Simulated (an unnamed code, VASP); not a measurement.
# ZnN2O6 (Pa-3): VASP beside the unnamed code, part 2 of 2

Aim: how closely do two programs agree when they are given the same cell, functional and k mesh? Of the first pair: The structure shown is the start of the unnamed-code relaxation below; VASP solves that cell, so the two are compared at the walk's first step.

VASP 6.6.1 and the unnamed code.

So far: The structure; the unnamed code: relaxation, r2SCAN.

## (3) VASP: single point, r2SCAN, start cell, pair 1

Level of this step: r2SCAN; plane waves and PAW (Zn, N, O) (VASP).

The same cell, functional, mesh and smearing now go to VASP, with its own data sets.

Lines of VASP's logs that name or quote its potential files are left out.

INCAR reads:

```
SYSTEM = ZnN2O6
PREC = Accurate
ENCUT = 580
EDIFF = 1E-06
NELM = 120
ISMEAR = -1
SIGMA = 0.01
LREAL = Auto
ALGO = Normal
METAGGA = R2SCAN
LASPH = .TRUE.
NBANDS = 144
LORBIT = 11
LWAVE = .FALSE.
LCHARG = .FALSE.
ISIF = 2
GGA_COMPAT = .FALSE.
EFERMI = MIDGAP
LMIXTAU = .TRUE.
KPAR = 4
```

POSCAR reads:

```
ZnN2O6
1.0
    7.4837140000      0.0000000000      0.0000000000
    0.0000000000      7.4837140000      0.0000000000
    0.0000000000      0.0000000000      7.4837140000
Zn N O
4 8 24
Direct
    0.5000000000      0.5000000000      0.5000000000
    0.5000000000      1.0000000000      1.0000000000
    1.0000000000      0.5000000000      1.0000000000
    1.0000000000      1.0000000000      0.5000000000
    0.6774268765      0.1774268765      0.3225731235
    0.6774268765      0.3225731235      0.8225731235
    0.8225731235      0.8225731235      0.8225731235
    0.8225731235      0.6774268765      0.3225731235
    0.1774268765      0.1774268765      0.1774268765
    0.1774268765      0.3225731235      0.6774268765
    0.3225731235      0.6774268765      0.1774268765
    0.3225731235      0.8225731235      0.6774268765
    0.5561123795      0.2068090790      0.8163238200
    0.5561123795      0.2931909210      0.3163238200
    0.6836761800      0.4438876205      0.7068090790
    0.6836761800      0.0561123795      0.2068090790
    0.7068090790      0.6836761800      0.4438876205
    0.7068090790      0.8163238200      0.9438876205
    0.7931909210      0.3163238200      0.9438876205
    0.7931909210      0.1836761800      0.4438876205
    0.8163238200      0.9438876205      0.7068090790
    0.8163238200      0.5561123795      0.2068090790
    0.9438876205      0.7068090790      0.8163238200
    0.9438876205      0.7931909210      0.3163238200
    0.0561123795      0.2068090790      0.6836761800
    0.0561123795      0.2931909210      0.1836761800
    0.1836761800      0.4438876205      0.7931909210
    0.1836761800      0.0561123795      0.2931909210
    0.2068090790      0.6836761800      0.0561123795
    0.2068090790      0.8163238200      0.5561123795
    0.2931909210      0.1836761800      0.0561123795
    0.2931909210      0.3163238200      0.5561123795
    0.3163238200      0.5561123795      0.2931909210
    0.3163238200      0.9438876205      0.7931909210
    0.4438876205      0.7068090790      0.6836761800
    0.4438876205      0.7931909210      0.1836761800
```

KPOINTS reads:

```
Automatic mesh
0
Gamma
4 4 4
0 0 0
```

The projector-augmented-wave data sets are Zn, N and O (PBE family, release 64).

Run with:

```
mpirun -np 4 vasp_std
```

Numbers of over 12 decimals in the logs are rounded to 6 here.

The program printed:

```text
[banner, memory and clock lines left out]
running    4 mpi-ranks, on    1 nodes
[...]
|                                                                             |
|               ----> ADVICE to this user running VASP <----                  |
|                                                                             |
|     You enforced a specific xc type in the INCAR file but a different       |
|     [... a line on the potential file left out ...]
|     I HOPE YOU KNOW WHAT YOU ARE DOING!                                     |
|                                                                             |

 LDA part: xc-table for (None), standard interpolation
 POSCAR, INCAR and KPOINTS ok, starting setup
[...]
entering main loop
       N       E                     dE             d eps       ncg     rms          rms(c)
DAV:   1     0.321759268196E+04    0.32176E+04   -0.11846E+05  3168   0.195E+03
DAV:   2     0.159045714194E+03   -0.30585E+04   -0.29008E+04  3544   0.533E+02
DAV:   3    -0.341284569227E+03   -0.50033E+03   -0.48694E+03  3480   0.230E+02
DAV:   4    -0.369487873616E+03   -0.28203E+02   -0.27795E+02  3656   0.608E+01
[...]
DAV:  23    -0.272064533506E+03   -0.89637E-05   -0.22343E-06  2128   0.648E-03    0.537E-04
DAV:  24    -0.272064534530E+03   -0.10238E-05   -0.65032E-07  2056   0.408E-03    0.516E-04
DAV:  25    -0.272064534435E+03    0.94544E-07   -0.47217E-08  1800   0.106E-03
   1 F= -.27206453E+03 E0= -.27206453E+03  d E =0.000000E+00
```

OUTCAR, selected parts (step 3):

```text
  Total        0.1166192      0.1166192      0.1166192     -0.0000000      0.0000000     -0.0000000
  in kB        0.4457887      0.4457887      0.4457887     -0.0000000      0.0000000     -0.0000000
  external PRESSURE =       0.4457887 kB  Pullay stress =       0.0000000 kB

 POSITION                                       TOTAL-FORCE (eV/Angst)
 -----------------------------------------------------------------------------------
      3.74186      3.74186      3.74186         0.000000      0.000000     -0.000000
      3.74186      0.00000      0.00000         0.000000      0.000000     -0.000000
      0.00000      3.74186      0.00000         0.000000      0.000000     -0.000000
      0.00000      0.00000      3.74186         0.000000      0.000000     -0.000000
      5.06967      1.32781      2.41405         0.009059      0.009059     -0.009059
      5.06967      2.41405      6.15590         0.009059     -0.009059     -0.009059
      6.15590      6.15590      6.15590        -0.009059     -0.009059     -0.009059
      6.15590      5.06967      2.41405        -0.009059      0.009059     -0.009059
      1.32781      1.32781      1.32781         0.009059      0.009059      0.009059
      1.32781      2.41405      5.06967         0.009059     -0.009059      0.009059
      2.41405      5.06967      1.32781        -0.009059      0.009059      0.009059
      2.41405      6.15590      5.06967        -0.009059     -0.009059      0.009059
      4.16179      1.54770      6.10913        -0.006217      0.004004      0.006169
      4.16179      2.19416      2.36728        -0.006217     -0.004004      0.006169
[...]
-----------------------------------------------------------------------------------
    total drift:                                0.000000      0.000000     -0.000000

  FREE ENERGIE OF THE ION-ELECTRON SYSTEM (eV)
  ---------------------------------------------------
  free  energy   TOTEN  =      -272.0645344350 eV

  energy  without entropy=     -272.0645344350  energy(sigma->0) =     -272.06453443

[... 3 further parts left out ...]
[key lines of the parts left out:]
E-fermi :   1.2172
```

The run ends at a pressure of 0.04 GPa, with forces up to 0.016 eV/Å.

## (4) Side by side

Known differences besides the potentials themselves: VASP keeps PBE cores, the unnamed code makes them for the functional; the cutoff is 500 eV in the unnamed code and 580 eV in VASP (PREC = Accurate, projectors in real space). Total energies have different zeros and are not compared.

The largest component of a force difference here is 359 meV/Å.

## (5) the unnamed code: relaxation, r2SCAN

This run makes the geometry at which the two programs are then compared. The cell compared in this pair holds 419.64 Å³, against 419.13 Å³ for the pair before.

The structure compared here is the end of the unnamed-code relaxation.

This is the run of step 2 again, met here at its other cell.

## (6) VASP: single point, r2SCAN, relaxed cell, pair 2

The same cell, functional, mesh and smearing now go to VASP, with its own data sets.

INCAR, as its differences from that of step 3:

```diff
@@ -2,3 +2,3 @@
 PREC = Accurate
-ENCUT = 580
+ENCUT = 660
 EDIFF = 1E-06
```

POSCAR reads:

```
ZnN2O6
1.0
    7.4867204942      0.0000000000      0.0000000000
    0.0000000000      7.4867204942      0.0000000000
    0.0000000000      0.0000000000      7.4867204942
Zn N O
4 8 24
Direct
    0.5000000000      0.5000000000      0.5000000000
    0.5000000000      0.0000000000      0.0000000000
    0.0000000000      0.5000000000      0.0000000000
    0.0000000000      0.0000000000      0.5000000000
    0.6766013119      0.1766013119      0.3233986881
    0.6766013119      0.3233986881      0.8233986881
    0.8233986881      0.8233986881      0.8233986881
    0.8233986881      0.6766013119      0.3233986881
    0.1766013119      0.1766013119      0.1766013119
    0.1766013119      0.3233986881      0.6766013119
    0.3233986881      0.6766013119      0.1766013119
    0.3233986881      0.8233986881      0.6766013119
    0.5560500984      0.2083121678      0.8175942723
    0.5560500984      0.2916878322      0.3175942723
    0.6824057277      0.4439499016      0.7083121678
    0.6824057277      0.0560500984      0.2083121678
    0.7083121678      0.6824057277      0.4439499016
    0.7083121678      0.8175942723      0.9439499016
    0.7916878322      0.3175942723      0.9439499016
    0.7916878322      0.1824057277      0.4439499016
    0.8175942723      0.9439499016      0.7083121678
    0.8175942723      0.5560500984      0.2083121678
    0.9439499016      0.7083121678      0.8175942723
    0.9439499016      0.7916878322      0.3175942723
    0.0560500984      0.2083121678      0.6824057277
    0.0560500984      0.2916878322      0.1824057277
    0.1824057277      0.4439499016      0.7916878322
    0.1824057277      0.0560500984      0.2916878322
    0.2083121678      0.6824057277      0.0560500984
    0.2083121678      0.8175942723      0.5560500984
    0.2916878322      0.1824057277      0.0560500984
    0.2916878322      0.3175942723      0.5560500984
    0.3175942723      0.5560500984      0.2916878322
    0.3175942723      0.9439499016      0.7916878322
    0.4439499016      0.7083121678      0.6824057277
    0.4439499016      0.7916878322      0.1824057277
```

KPOINTS is that of step 3.

Run with:

```
mpirun -np 4 vasp_std
```

The program printed:

```text
[banner, memory and clock lines left out]
running    4 mpi-ranks, on    1 nodes
[...]
[... a notice as in an earlier step ...]

 LDA part: xc-table for (None), standard interpolation
 POSCAR, INCAR and KPOINTS ok, starting setup
[...]
entering main loop
       N       E                     dE             d eps       ncg     rms          rms(c)
DAV:   1     0.345099859223E+04    0.34510E+04   -0.12695E+05  3168   0.215E+03
DAV:   2     0.204320282482E+03   -0.32467E+04   -0.30845E+04  3536   0.573E+02
DAV:   3    -0.337281397769E+03   -0.54160E+03   -0.52635E+03  3472   0.250E+02
DAV:   4    -0.369502142500E+03   -0.32221E+02   -0.31718E+02  3632   0.664E+01
[...]
DAV:  22    -0.272134741127E+03   -0.97635E-05   -0.93497E-06  3064   0.156E-02    0.352E-03
DAV:  23    -0.272134747548E+03   -0.64215E-05   -0.16204E-06  2104   0.757E-03    0.171E-03
DAV:  24    -0.272134747571E+03   -0.22999E-07   -0.54757E-07  2104   0.357E-03
   1 F= -.27213475E+03 E0= -.27213475E+03  d E =0.000000E+00
```

From OUTCAR (step 6):

```text
  Total        4.3578931      4.3578931      4.3578931     -0.0000000     -0.0000000     -0.0000000
  in kB       16.6384281     16.6384281     16.6384281     -0.0000000     -0.0000000     -0.0000000
  external PRESSURE =      16.6384281 kB  Pullay stress =       0.0000000 kB

 POSITION                                       TOTAL-FORCE (eV/Angst)
 -----------------------------------------------------------------------------------
      3.74336      3.74336      3.74336         0.000000      0.000000     -0.000000
      3.74336      0.00000      0.00000         0.000000      0.000000     -0.000000
      0.00000      3.74336      0.00000         0.000000      0.000000     -0.000000
      0.00000      0.00000      3.74336         0.000000      0.000000     -0.000000
      5.06552      1.32216      2.42120        -0.002938     -0.002938      0.002938
      5.06552      2.42120      6.16456        -0.002938      0.002938      0.002938
      6.16456      6.16456      6.16456         0.002938      0.002938      0.002938
      6.16456      5.06552      2.42120         0.002938     -0.002938      0.002938
      1.32216      1.32216      1.32216        -0.002938     -0.002938     -0.002938
      1.32216      2.42120      5.06552        -0.002938      0.002938     -0.002938
      2.42120      5.06552      1.32216         0.002938     -0.002938     -0.002938
      2.42120      6.16456      5.06552         0.002938      0.002938     -0.002938
      4.16299      1.55957      6.12110        -0.384504     -0.376499     -0.013730
      4.16299      2.18379      2.37774        -0.384504      0.376499     -0.013730
[...]
-----------------------------------------------------------------------------------
    total drift:                                0.000000      0.000000     -0.000000

  FREE ENERGIE OF THE ION-ELECTRON SYSTEM (eV)
  ---------------------------------------------------
  free  energy   TOTEN  =      -272.1347475715 eV

  energy  without entropy=     -272.1347475715  energy(sigma->0) =     -272.13474757

[... 1 part as in an earlier step ...]

[... 2 further parts left out ...]
[key lines of the parts left out:]
E-fermi :   1.2581
```

The run ends at a pressure of 1.66 GPa, with forces up to 0.54 eV/Å.

## (7) Differences

What differs besides the data sets and the points named for the pairs above, as far as they apply: the cutoff is 500 eV in the unnamed code and 660 eV in VASP (PREC = Accurate, projectors in real space); the unnamed code's pressure holds a Pulay correction, VASP's none. Total energies have different zeros and are not compared.

Compared:

```csv
quantity,unnamed code,VASP,difference
pressure (GPa),0.01,1.66,-1.65
gap on the k mesh (eV),3.979,3.941,+0.038
```

Forces on 7 of the 36 atoms, those with the largest forces and the largest differences (eV/Å; atoms numbered as in POSCAR):

```csv
atom,"unnamed code x, y, z","VASP x, y, z"
O13,"-0.003, -0.008, 0.001","-0.385, -0.376, -0.014"
O14,"-0.003, 0.008, 0.001","-0.385, 0.376, -0.014"
O15,"-0.001, 0.003, -0.008","0.014, 0.385, -0.376"
O16,"-0.001, -0.003, -0.008","0.014, -0.385, -0.376"
O26,"-0.003, 0.008, -0.001","-0.385, 0.376, 0.014"
O27,"-0.001, 0.003, 0.008","0.014, 0.385, 0.376"
O28,"-0.001, -0.003, 0.008","0.014, -0.385, 0.376"
```

The forces differ by 250 meV/Å r.m.s., where the r.m.s. force is 0.005 eV/Å in the unnamed code and 0.254 eV/Å in VASP: the atoms lie near their places of rest in the unnamed code, so a percentage would say little (all taken over all components). A gap on the mesh is an upper bound, since the band edges may lie between its points.

## (8) Results

```
r.m.s. force difference (single point, r2SCAN, start cell, pair 1)   : 236 meV/Å
r.m.s. force difference (single point, r2SCAN, relaxed cell, pair 2) : 99 % of the r.m.s. force
difference in pressure (single point, r2SCAN, relaxed cell, pair 2)  : -1.7 GPa
```

What this shows: The r.m.s. force difference is 99 % of the r.m.s. force (single point, r2SCAN, relaxed cell, pair 2), beyond the 3 % picked in this series as the mark of a large difference. What causes the difference of the single point, r2SCAN, start cell, pair 1 pair stays open here. By the marks of this series, far apart in the single point, r2SCAN, relaxed cell, pair 2 pair: the r.m.s. force difference, 99 % of the r.m.s. force and the difference in pressure, -1.7 GPa. What causes the difference of the single point, r2SCAN, relaxed cell, pair 2 pair stays open here. Such differences can come from data sets, numerical settings and the points named under the comparisons, not from the functional's error against experiment.

[Lines on the potential files, build, host, timing and source positions are cut from VASP's logs without a mark.]

[Logs are printed without paths, hosts, clocks, repeated set-up lines and the standing remarks that a program may print on its own settings, such as how far it seeks lower states.]

[Hosts, paths, dates, database ids (printed as entryN), source tags and the programs' standing remarks are cut or masked in the printed files.]

[VASP runs that did not converge can be left out without a line of their own.]
